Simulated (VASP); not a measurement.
# SBr: vacancies and antisites compared, part 13 of 23

Wanted: a map of the native defects of SBr, all in one supercell and at one level. The start is a cell from a database of measured crystal structures.

VASP 6.6.1, plane waves and PAW; the level of theory is named at each step.

So far, formation energy of the neutral defect (eV): step 13 (energies of this defect, 31 atoms, defect vacancy, element …) 1.03.

### Step 16. The defect cell, 31 atoms, defect S vacancy

This step: PBEsol, spin-polarised, with small moments to start from; plane waves and PAW (Br, S) (VASP 6.6.1).

This cell carries charge +1, set by NELECT and balanced by a uniform background.

File INCAR:

```
SYSTEM = S15Br16
PREC = Normal
ENCUT = 300
EDIFF = 1E-05
NELM = 120
ISMEAR = 0
SIGMA = 0.05
LREAL = Auto
ALGO = Fast
GGA = PS
NELECT = 201
ISPIN = 2
MAGMOM = 0.6 0 0 0 0 0 0 0 0 0 0 0 0 0 0 0 0 0 0 0.6 0.6 0.6 0 0 0 0 0 0 0 0 0
LORBIT = 11
LWAVE = True
LCHARG = .FALSE.
NCORE = 8
IBRION = 2
NSW = 50
ISIF = 2
EDIFFG = -0.03
POTIM = 0.4
MAXMIX = 40
ISYM = 0
```

File POSCAR:

```
S15Br16
1.0
   13.7953304268      0.0000000000      0.0000000000
    0.0000000000      6.5588455060      4.9647445428
    0.0000000000     -6.5588455060      4.9647445428
Br S
16 15
Direct
    0.6669086200      0.2204259700      0.2759994200
    0.6661571000      0.2175485900      0.7768801000
    0.6661571000      0.7175485900      0.2768801000
    0.6661571000      0.7175485900      0.7768801000
    0.3338429000      0.2768801000      0.2175485900
    0.3338429000      0.2768801000      0.7175485900
    0.3338429000      0.7768801000      0.2175485900
    0.3338429000      0.7768801000      0.7175485900
    0.8338429000      0.4675485900      0.0268801000
    0.8338429000      0.4675485900      0.5268801000
    0.8338429000      0.9675485900      0.0268801000
    0.8338429000      0.9675485900      0.5268801000
    0.1661571000      0.0268801000      0.4675485900
    0.1661571000      0.0268801000      0.9675485900
    0.1661571000      0.5268801000      0.4675485900
    0.1661571000      0.5268801000      0.9675485900
    0.5459795500      0.3470183800      0.9580529300
    0.5459795500      0.8470183800      0.4580529300
    0.5459795500      0.8470183800      0.9580529300
    0.4539768100      0.4542486700      0.3489258600
    0.4540204500      0.4580529300      0.8470183800
    0.4540204500      0.9580529300      0.3470183800
    0.4540204500      0.9580529300      0.8470183800
    0.9540204500      0.0970183800      0.2080529300
    0.9540204500      0.0970183800      0.7080529300
    0.9540204500      0.5970183800      0.2080529300
    0.9540204500      0.5970183800      0.7080529300
    0.0459795500      0.2080529300      0.0970183800
    0.0459795500      0.2080529300      0.5970183800
    0.0459795500      0.7080529300      0.0970183800
    0.0459795500      0.7080529300      0.5970183800
```

File KPOINTS:

```
Automatic mesh
0
Gamma
1 2 2
0 0 0
```

The projector-augmented-wave data sets are Br and S (PBE family, release 64).

The run is started by

```sh
mpirun -np 8 vasp_std
```

Log:

```text
[... set-up lines as in an earlier step ...]
 entering main loop
       N       E                     dE             d eps       ncg     rms          rms(c)
DAV:   1     0.110736399141E+04    0.11074E+04   -0.62372E+04  1936   0.906E+02
DAV:   2     0.594881206564E+01   -0.11014E+04   -0.10771E+04  2525   0.214E+02
DAV:   3    -0.943983229361E+02   -0.10035E+03   -0.98493E+02  2144   0.735E+01
DAV:   4    -0.968117957383E+02   -0.24135E+01   -0.23847E+01  2416   0.123E+01
DAV:   5    -0.968711201984E+02   -0.59324E-01   -0.59259E-01  2584   0.185E+00BRMIX: very serious problems
 the old and the new charge density differ
 old charge density:   202.00000 new  201.00008
    0.489E+01
RMM:   6    -0.961367355015E+02    0.73438E+00   -0.38324E+00  1936   0.353E+00    0.298E+01
RMM:   7    -0.100214914419E+03   -0.40782E+01   -0.99119E+00  2225   0.517E+00    0.146E+01
RMM:   8    -0.957897212244E+02    0.44252E+01   -0.27750E+00  1978   0.315E+00    0.543E+00
RMM:   9    -0.948598026069E+02    0.92992E+00   -0.10334E+00  1960   0.193E+00    0.355E+00
[...]
RMM:  23    -0.945968173399E+02   -0.47711E-04   -0.12271E-04  1721   0.224E-02    0.391E-02
RMM:  24    -0.945968493949E+02   -0.32055E-04   -0.53090E-05  1537   0.141E-02    0.404E-02
RMM:  25    -0.945968513259E+02   -0.19310E-05   -0.37433E-05  1369   0.107E-02
   1 F= -.94596851E+02 E0= -.94586049E+02  d E =-.945969E+02  mag=    -0.7377
[... from here on, the cycles between the ionic steps are left out ...]
   2 F= -.94765659E+02 E0= -.94755975E+02  d E =-.168808E+00  mag=    -0.8011
   5 F= -.94813652E+02 E0= -.94803440E+02  d E =-.375642E-01  mag=    -0.7835
   9 F= -.95073713E+02 E0= -.95061063E+02  d E =-.260061E+00  mag=    -0.7477
  13 F= -.95850333E+02 E0= -.95837755E+02  d E =-.103668E+01  mag=    -0.5437
  17 F= -.95896381E+02 E0= -.95884492E+02  d E =-.273015E-01  mag=    -0.5809
  21 F= -.96179232E+02 E0= -.96167480E+02  d E =-.305259E-01  mag=    -0.4622
  25 F= -.96283414E+02 E0= -.96272145E+02  d E =-.401080E-01  mag=    -0.6161
  29 F= -.96376917E+02 E0= -.96367506E+02  d E =-.217931E-01  mag=    -0.7344
  33 F= -.96416925E+02 E0= -.96408287E+02  d E =-.220675E-01  mag=    -0.7620
  37 F= -.96431770E+02 E0= -.96423711E+02  d E =-.143970E-01  mag=    -0.7677
  41 F= -.96451416E+02 E0= -.96444077E+02  d E =-.104779E-01  mag=    -0.7866
  45 F= -.96459332E+02 E0= -.96452317E+02  d E =-.271774E-02  mag=    -0.7961
  49 F= -.96469127E+02 E0= -.96463143E+02  d E =-.824662E-02  mag=    -0.8418
  50 F= -.96467908E+02 E0= -.96463098E+02  d E =-.702811E-02  mag=    -0.8681
[...]
opt :   5.4828  next Energy=   -96.470460 (dE=-0.958E-02)
 writing wavefunctions
```

Elapsed: 6.5 min, on 8 MPI ranks of Intel Xeon 6975P-C (Granite Rapids), shared host; peak memory 1.3 GiB.

OUTCAR, selected parts (step 16):

```text
 ion  position               nearest neighbor table
   1  0.667  0.220  0.276-
   2  0.666  0.218  0.777-  17 2.29
   3  0.666  0.718  0.277-  18 2.29
   4  0.666  0.718  0.777-  19 2.29
   5  0.334  0.277  0.218-  20 2.28
   6  0.334  0.277  0.718-  21 2.29
   7  0.334  0.777  0.218-  22 2.29
   8  0.334  0.777  0.718-  23 2.29
   9  0.834  0.468  0.027-  26 2.29
  10  0.834  0.468  0.527-  27 2.29
  11  0.834  0.968  0.027-  24 2.29
  12  0.834  0.968  0.527-  25 2.29
  13  0.166  0.027  0.468-  29 2.29
  14  0.166  0.027  0.968-  28 2.29
  15  0.166  0.527  0.468-  31 2.29
[...]
30  0.046  0.708  0.097-  26 1.93  16 2.29
  31  0.046  0.708  0.597-  27 1.93  15 2.29

 spin component 1
 k-point     1 :       0.0000    0.0000    0.0000
  band No.  band energies     occupation
    ...
     96       0.5949      1.00000
     97       0.6154      1.00000
     98       0.6537      1.00000
     99       0.6626      0.99999
    100       0.6960      0.99946
    101       0.8398      0.21133
    102       2.6021      0.00000
    103       2.6587      0.00000
    104       2.8020      0.00000
    105       2.8633      0.00000
    ...

 k-point     2 :       0.0000    0.5000    0.0000
  band No.  band energies     occupation
    ...
     96       0.5247      1.00000
     97       0.6049      1.00000
     98       0.6483      1.00000
     99       0.6869      0.99979
    100       0.7379      0.98133
    101       0.8861      0.01747
    102       2.6339      0.00000
    103       2.7711      0.00000
    104       2.8400      0.00000
    105       2.9418      0.00000
    ...

  Total       -8.7110769     -7.6048731     -8.9211856      0.1977426      0.3052580     -0.1464530
  in kB      -15.5344549    -13.5617627    -15.9091415      0.3526342      0.5443663     -0.2611694
  external PRESSURE =     -15.0017864 kB  Pullay stress =       0.0000000 kB

 POSITION                                       TOTAL-FORCE (eV/Angst)
 -----------------------------------------------------------------------------------
      8.43492     -0.38538      2.73655         0.184649     -0.067848     -0.111421
      9.20327     -3.56002      4.76518         0.039304      0.009854     -0.073353
      9.18163      2.84762      4.93317        -0.028042     -0.054926      0.024914
      9.15213     -0.42324      7.32368         0.031160      0.029351     -0.038774
      5.04430      0.29402      2.58312         0.025234      0.020217      0.068147
      4.61392     -2.78782      4.80103        -0.015225      0.023088     -0.008342
      4.65807      3.52051      4.82811         0.015745      0.014976     -0.013103
      4.57390      0.41778      7.36646         0.069212     -0.004440      0.039920
     11.46355      2.87371      2.50504         0.078566     -0.005180      0.071701
     11.46720     -0.33097      5.05053        -0.095439      0.016685     -0.097332
     11.50774      6.18617      5.05136        -0.124623     -0.005574     -0.103023
     11.44455      2.93670      7.45468         0.061133     -0.022314      0.080582
      2.26485     -2.86343      2.50638        -0.003351     -0.000689     -0.019474
      2.31524     -6.15745      5.01270        -0.080405      0.008662      0.115927
[...]
-----------------------------------------------------------------------------------
    total drift:                                0.013173     -0.015793     -0.001934

  FREE ENERGIE OF THE ION-ELECTRON SYSTEM (eV)
  ---------------------------------------------------
  free  energy   TOTEN  =       -96.4679081761 eV

  energy  without entropy=      -96.4582875443  energy(sigma->0) =      -96.46309786

 magnetization (x)
# of ion       s       p       d       tot
------------------------------------------
    1       -0.001  -0.054  -0.001  -0.056
    2       -0.001  -0.029  -0.000  -0.030
    3       -0.001  -0.020  -0.000  -0.021
    4       -0.000  -0.009  -0.000  -0.009
    5       -0.002  -0.074  -0.001  -0.077
    6       -0.001  -0.043  -0.000  -0.045
    7       -0.000  -0.013  -0.000  -0.013
    8       -0.000  -0.011  -0.000  -0.012
    9       -0.000  -0.010  -0.000  -0.010
   10       -0.000  -0.004  -0.000  -0.004
   11       -0.000  -0.012  -0.000  -0.013
   12       -0.001  -0.023  -0.000  -0.024
   13       -0.000  -0.004  -0.000  -0.004
[...]
--------------------------------------------------
tot         -0.018  -0.583  -0.002  -0.603

[... 5 parts as in an earlier step ...]

[... 11 further parts left out ...]
[key lines of the parts left out:]
E-fermi :   0.8115
```

Step by step (22 of 50):

| step | energy less that of the first step (eV) | largest force (eV/Å) |
| --- | --- | --- |
| 1 | 0.0000 | 1.7963 |
| 3 | -0.1792 | 0.4235 |
| 6 | -0.2259 | 0.7073 |
| 8 | -0.3206 | 0.8078 |
| 10 | -0.8449 | 1.5005 |
| 13 | -1.2535 | 1.3650 |
| 15 | -1.2715 | 1.4129 |
| 17 | -1.2995 | 1.3225 |
| 20 | -1.5519 | 0.7554 |
| 22 | -1.6391 | 0.5010 |
| 24 | -1.6465 | 0.5264 |
| 27 | -1.7583 | 0.3324 |
| 29 | -1.7801 | 0.2467 |
| 31 | -1.7980 | 0.2428 |
| 34 | -1.8205 | 0.1978 |
| 36 | -1.8345 | 0.1394 |
| 38 | -1.8417 | 0.1007 |
| 41 | -1.8546 | 0.0912 |
| 43 | -1.8590 | 0.0832 |
| 45 | -1.8625 | 0.0715 |
| 48 | -1.8667 | 0.0922 |
| 50 | -1.8711 | 0.2957 |

The atoms that moved most (Å):

| atom | dx | dy | dz | length |
| --- | --- | --- | --- | --- |
| Br1 | -0.765 | -0.021 | 0.272 | 0.812 |
| S20 | 0.573 | -0.112 | -0.189 | 0.614 |
| Br5 | 0.439 | -0.095 | 0.128 | 0.467 |
| S21 | 0.049 | 0.268 | -0.273 | 0.386 |
| S17 | 0.036 | 0.227 | -0.183 | 0.294 |
| Br2 | 0.013 | 0.109 | -0.172 | 0.204 |
| Br7 | 0.053 | -0.148 | -0.109 | 0.191 |
| S22 | -0.040 | -0.170 | -0.045 | 0.180 |

Final coordinates:

```cif
data_structure
_symmetry_space_group_name_H-M 'P 1'
_symmetry_Int_Tables_number 1
_cell_length_a 13.7953
_cell_length_b 8.2260
_cell_length_c 8.2260
_cell_angle_alpha 105.752
_cell_angle_beta 90.000
_cell_angle_gamma 90.000
_cell_volume 898.43
loop_
_atom_site_label
_atom_site_type_symbol
_atom_site_fract_x
_atom_site_fract_y
_atom_site_fract_z
_atom_site_occupancy
Br1 Br 0.61143 0.24622 0.30498 1
Br2 Br 0.66713 0.20851 0.75129 1
Br3 Br 0.66556 0.71390 0.27974 1
Br4 Br 0.66342 0.70530 0.76983 1
Br5 Br 0.36565 0.28256 0.23773 1
Br6 Br 0.33446 0.27099 0.69604 1
Br7 Br 0.33766 0.75462 0.21786 1
Br8 Br 0.33155 0.77373 0.71003 1
Br9 Br 0.83097 0.47135 0.03321 1
Br10 Br 0.83124 0.48341 0.53387 1
Br11 Br 0.83418 0.98031 0.03713 1
Br12 Br 0.82960 0.97463 0.52689 1
Br13 Br 0.16418 0.03413 0.47071 1
Br14 Br 0.16783 0.03543 0.97423 1
Br15 Br 0.16671 0.53532 0.47901 1
Br16 Br 0.16580 0.52909 0.97589 1
S17 S 0.54862 0.34590 0.92227 1
S18 S 0.54499 0.83237 0.46735 1
S19 S 0.54508 0.83859 0.94997 1
S20 S 0.49553 0.42662 0.33842 1
S21 S 0.45760 0.45102 0.79912 1
S22 S 0.45110 0.94063 0.35544 1
S23 S 0.45241 0.95287 0.84197 1
S24 S 0.95393 0.10488 0.21581 1
S25 S 0.95235 0.10054 0.70981 1
S26 S 0.95281 0.59906 0.21277 1
S27 S 0.95241 0.60300 0.71316 1
S28 S 0.04597 0.21611 0.10571 1
S29 S 0.04443 0.21370 0.60160 1
S30 S 0.04546 0.70929 0.10132 1
S31 S 0.04466 0.71397 0.60580 1
```

The run used up its steps with a largest force of 0.30 eV/Å at its last finished step, so it is continued.

(Part 13 of 23 ends here.)

[Lines on the potential files, build, host, timing and source positions are cut from VASP's logs without a mark.]

[Logs are printed without paths, hosts, clocks, repeated set-up lines and the standing remarks that a program may print on its own settings, such as how far it seeks lower states.]

[Hosts, paths, dates, database ids (printed as entryN), source tags and the programs' standing remarks are cut or masked in the printed files.]

[In band tables of VASP the shares of atoms and orbitals are scaled to a sum of 1 inside the atoms' spheres.]

[Runs that stopped without an error message from VASP are left out.]
